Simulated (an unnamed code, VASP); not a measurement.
# MoS2: VASP beside the unnamed code, part 2 of 2

Wanted: the spread between two codes on one cell, functional and k mesh. The cell is taken from a series of runs on this material, whose earlier steps may have relaxed, scaled, displaced or heated it; both programs get it as it stands.

VASP 6.6.1 and the unnamed code.

So far: The structure; the unnamed code: single point, HSE06.

### 3. VASP: single point, HSE06

Level of this step: HSE06, no spin polarisation; plane waves and PAW (Mo_sv, S) (VASP).

The same cell, functional and mesh now go to VASP, with its own data sets.

Lines of VASP's logs that name or quote its potential files are left out.

The run reads the wave functions of an earlier VASP run, which isn't shown here.

INCAR reads:

```
SYSTEM = MoS2
PREC = Accurate
ENCUT = 400
EDIFF = 1E-06
NELM = 100
ISMEAR = 0
SIGMA = 0.01
LREAL = .FALSE.
ALGO = Normal
LHFCALC = .TRUE.
AEXX = 0.25
GGA = PE
HFSCREEN = 0.208
LASPH = .TRUE.
NBANDS = 32
PRECFOCK = Fast
LORBIT = 11
LWAVE = .FALSE.
LCHARG = .FALSE.
KPAR = 8
ISIF = 2
```

POSCAR reads:

```
MoS2
1.0
    3.1690000000      0.0000000000      0.0000000000
   -1.5845000000      2.7444345046      0.0000000000
    0.0000000000      0.0000000000     12.3240000000
Mo S
2 4
Direct
    0.3333333333      0.6666666667      0.2500000000
    0.6666666667      0.3333333333      0.7500000000
    0.3333333333      0.6666666667      0.6232732618
    0.6666666667      0.3333333333      0.1232732618
    0.3333333333      0.6666666667      0.8767267382
    0.6666666667      0.3333333333      0.3767267382
```

KPOINTS reads:

```
Automatic mesh
0
Gamma
6 6 2
0 0 0
```

The projector-augmented-wave data sets are Mo_sv and S (PBE family, release 64).

Started as:

```console
mpirun -np 8 vasp_std
```

Numbers of over 12 decimals in the logs are rounded to 6 here.

The log of the run:

```text
[banner, memory and clock lines left out]
running    8 mpi-ranks, on    1 nodes
 distrk:  each k-point on    1 cores,    8 groups
 distr:  one band on    1 cores,    1 groups

 POSCAR found type information on POSCAR MoS
 POSCAR found :  2 types and       6 ions
|                                                                             |
|           W    W    AA    RRRRR   N    N  II  N    N   GGGG   !!!           |
|           W    W   A  A   R    R  NN   N  II  NN   N  G    G  !!!           |
|           W    W  A    A  R    R  N N  N  II  N N  N  G       !!!           |
|           W WW W  AAAAAA  RRRRR   N  N N  II  N  N N  G  GGG   !            |
|           WW  WW  A    A  R   R   N   NN  II  N   NN  G    G                |
|           W    W  A    A  R    R  N    N  II  N    N   GGGG   !!!           |
|                                                                             |
|     For optimal performance we recommend to set                             |
|       NCORE = 2 up to number-of-cores-per-socket                            |
|     NCORE specifies how many cores store one orbital (NPAR=cpu/NCORE).      |
|     This setting can greatly improve the performance of VASP for DFT.       |
|     The default, NCORE=1 might be grossly inefficient on modern             |
|     multi-core architectures or massively parallel machines. Do your        |
|     Unfortunately you need to use the default for GW and RPA                |
|     calculations (for HF NCORE is supported but not extensively tested      |
|     yet).                                                                   |
|                                                                             |

 LDA part: xc-table for (Slater+PW92), standard interpolation
 found WAVECAR, reading the header
 POSCAR, INCAR and KPOINTS ok, starting setup
 FFT: planning ... GRIDC
 FFT: planning ... GRID_SOFT
 FFT: planning ... GRID
 reading WAVECAR
 the WAVECAR file was read successfully
 initial charge from wavefunction
 entering main loop
       N       E                     dE             d eps       ncg     rms          rms(c)
DAV:   1    -0.522953139447E+02   -0.52295E+02   -0.12383E+00   928   0.664E+00    0.368E+00
DAV:   2    -0.522542616503E+02    0.41052E-01   -0.17523E-01   904   0.327E+00    0.210E+00
DAV:   3    -0.522601800083E+02   -0.59184E-02   -0.27969E-02   968   0.919E-01    0.919E-01
DAV:   4    -0.522566840703E+02    0.34959E-02   -0.76948E-03   920   0.553E-01    0.435E-01
DAV:   5    -0.522571255835E+02   -0.44151E-03   -0.26093E-03  1000   0.226E-01    0.249E-01
DAV:   6    -0.522569667027E+02    0.15888E-03   -0.54657E-04   984   0.165E-01    0.156E-01
DAV:   7    -0.522569896015E+02   -0.22899E-04   -0.78760E-05  1088   0.454E-02    0.756E-02
DAV:   8    -0.522569807570E+02    0.88444E-05   -0.30950E-05   984   0.394E-02    0.355E-02
DAV:   9    -0.522569833023E+02   -0.25452E-05   -0.50848E-06   936   0.110E-02    0.208E-02
DAV:  10    -0.522569832945E+02    0.77962E-08   -0.15373E-06   728   0.844E-03
   1 F= -.52256983E+02 E0= -.52256983E+02  d E =0.000000E+00
```

Parts of OUTCAR (step 3):

```text
ion  position               nearest neighbor table
   1  0.333  0.667  0.250-   4 2.41   6 2.41   4 2.41   6 2.41   4 2.41   6 2.41
   2  0.667  0.333  0.750-   3 2.41   5 2.41   3 2.41   5 2.41   3 2.41   5 2.41
   3  0.333  0.667  0.623-   2 2.41   2 2.41   2 2.41
   4  0.667  0.333  0.123-   1 2.41   1 2.41   1 2.41
   5  0.333  0.667  0.877-   2 2.41   2 2.41   2 2.41
   6  0.667  0.333  0.377-   1 2.41   1 2.41   1 2.41

  LATTYP: Found a hexagonal cell.
 ALAT       =     3.1690000000
 C/A-ratio  =     3.8889239508

 Subroutine GETGRP returns: Found 24 space group operations
 (whereof 12 operations were pure point group operations)

The static configuration has the point symmetry D_3d.
 The point group associated with its full space group is D_6h.

 Found     14 irreducible k-points:

   k-points           NKPTS =     14   k-points in BZ     NKDIM =     72   number of bands    NBANDS=     32

   dimension x,y,z NGX =    24 NGY =   24 NGZ =   80
   dimension x,y,z NGXF=    48 NGYF=   48 NGZF=  160

   ENCUT  =  400.0 eV  29.40 Ry    5.42 a.u.   5.17  5.17 20.10*2*pi/ulx,y,z

   NELECT =      52.0000    total number of electrons

 k-points in reciprocal lattice and weights: Automatic mesh
   0.00000000  0.00000000  0.00000000       0.014
   0.16666667 -0.00000000  0.00000000       0.083
   0.33333333 -0.00000000  0.00000000       0.083
   0.50000000 -0.00000000  0.00000000       0.042
   0.16666667  0.16666667  0.00000000       0.083
   0.33333333  0.16666667  0.00000000       0.167
   0.33333333  0.33333333  0.00000000       0.028
   0.00000000  0.00000000  0.50000000       0.014
   0.16666667 -0.00000000  0.50000000       0.083
[...]
0.33333333  0.16666667  0.50000000       0.167
   0.33333333  0.33333333  0.50000000       0.028

  exchange ACFDT corr.  =         0.00000000  see jH, gK, PRB 81, 115126

 average (electrostatic) potential at core
       1 -69.5889       2 -69.5889       3 -80.9623       4 -80.9623       5 -80.9623
       6 -80.9623

 E-fermi :   7.3183

 k-point     1 :       0.0000    0.0000    0.0000
  band No.  band energies     occupation
    ...
     22       4.7737      2.00000
     23       4.7737      2.00000
     24       5.6866      2.00000
     25       5.8743      2.00000
     26       7.1108      2.00000
     27       9.9342      0.00000
     28       9.9342      0.00000
     29       9.9650      0.00000
     30       9.9650      0.00000
     31      10.0858      0.00000
    ...

 k-point     2 :       0.1667   -0.0000    0.0000
  band No.  band energies     occupation
    ...
     22       4.1513      2.00000
     23       4.7881      2.00000
     24       5.7151      2.00000
     25       5.8033      2.00000
     26       6.2665      2.00000
     27       9.2445      0.00000
     28       9.6224      0.00000
     29       9.7053      0.00000
     30       9.8428      0.00000
     31       9.8688      0.00000
    ...

 k-point     3 :       0.3333   -0.0000    0.0000
  band No.  band energies     occupation
    ...
     22       4.7507      2.00000
     23       4.7549      2.00000
     24       4.8792      2.00000
     25       5.1281      2.00000
     26       5.3886      2.00000
     27       9.1216      0.00000
     28       9.2238      0.00000
     29       9.3944      0.00000
     30       9.8843      0.00000
     31      10.3802      0.00000
    ...

  Total       -2.0905606     -2.0905606     -1.7873617      0.0000000     -0.0000000      0.0000000
  in kB      -31.2497504    -31.2497504    -26.7175259      0.0000000     -0.0000000      0.0000000
  external PRESSURE =     -29.7390089 kB  Pullay stress =       0.0000000 kB

  energy-cutoff  :      400.00
  volume of cell :      107.18
      direct lattice vectors                 reciprocal lattice vectors
     3.169000000  0.000000000  0.000000000     0.315556958  0.182186895  0.000000000
    -1.584500000  2.744434505  0.000000000     0.000000000  0.364373789  0.000000000
     0.000000000  0.000000000 12.324000000     0.000000000  0.000000000  0.081142486

 POSITION                                       TOTAL-FORCE (eV/Angst)
 -----------------------------------------------------------------------------------
     -0.00000      1.82962      3.08100         0.000000      0.000000      0.000000
      1.58450      0.91481      9.24300        -0.000000     -0.000000      0.000000
     -0.00000      1.82962      7.68122         0.000000      0.000000      0.550756
      1.58450      0.91481      1.51922         0.000000     -0.000000      0.550756
     -0.00000      1.82962     10.80478        -0.000000      0.000000     -0.550756
      1.58450      0.91481      4.64278        -0.000000     -0.000000     -0.550756
 -----------------------------------------------------------------------------------
    total drift:                                0.000006      0.000005     -0.000016

  FREE ENERGIE OF THE ION-ELECTRON SYSTEM (eV)
  ---------------------------------------------------
  free  energy   TOTEN  =       -52.2569832945 eV

  energy  without entropy=      -52.2569832945  energy(sigma->0) =      -52.25698329

 total charge
# of ion       s       p       d       tot
------------------------------------------
    1        2.292   6.232   3.889  12.413
    2        2.292   6.232   3.889  12.413
    3        1.360   2.347   0.000   3.707
    4        1.360   2.347   0.000   3.707
    5        1.360   2.347   0.000   3.707
    6        1.360   2.347   0.000   3.707
--------------------------------------------------
tot         10.023  21.852   7.778  39.653

[... 3 further parts left out ...]
```

The run ends at a pressure of -2.97 GPa, with forces up to 0.55 eV/Å.

### 4. Differences

Known differences besides the potentials themselves: exact exchange at q = 0 is treated differently, which shows on coarse meshes; VASP keeps PBE cores, the unnamed code makes them for the functional; fixed occupations in the unnamed code, narrow Gaussian smearing in VASP; the cutoff is 420 eV in the unnamed code and 400 eV in VASP; VASP takes a coarser grid for exact exchange (PRECFOCK = Fast). Total energies have different zeros and are not compared.

Both answers:

```csv
quantity,unnamed code,VASP,difference
gap on the k mesh (eV),1.448,1.459,-0.011
```

A gap on the mesh is an upper bound, since the band edges may lie between its points.

### 5. Summary of results

| Item | Value |
| --- | --- |
| difference in gap on the k mesh (single point, HSE06) | -0.011 eV |

**Reading.** The difference in gap on the k mesh is -0.011 eV (single point, HSE06), within the 0.08 eV picked in this series as the mark of a large difference. How closely two codes agree says nothing of how well the functional describes the real material.

[Lines on the potential files, build, host, timing and source positions are cut from VASP's logs without a mark.]

[Logs are printed without paths, hosts, clocks, repeated set-up lines and the standing remarks that a program may print on its own settings, such as how far it seeks lower states.]

[Hosts, paths, dates, database ids (printed as entryN), source tags and the programs' standing remarks are cut or masked in the printed files.]

[VASP runs that did not converge can be left out without a line of their own.]
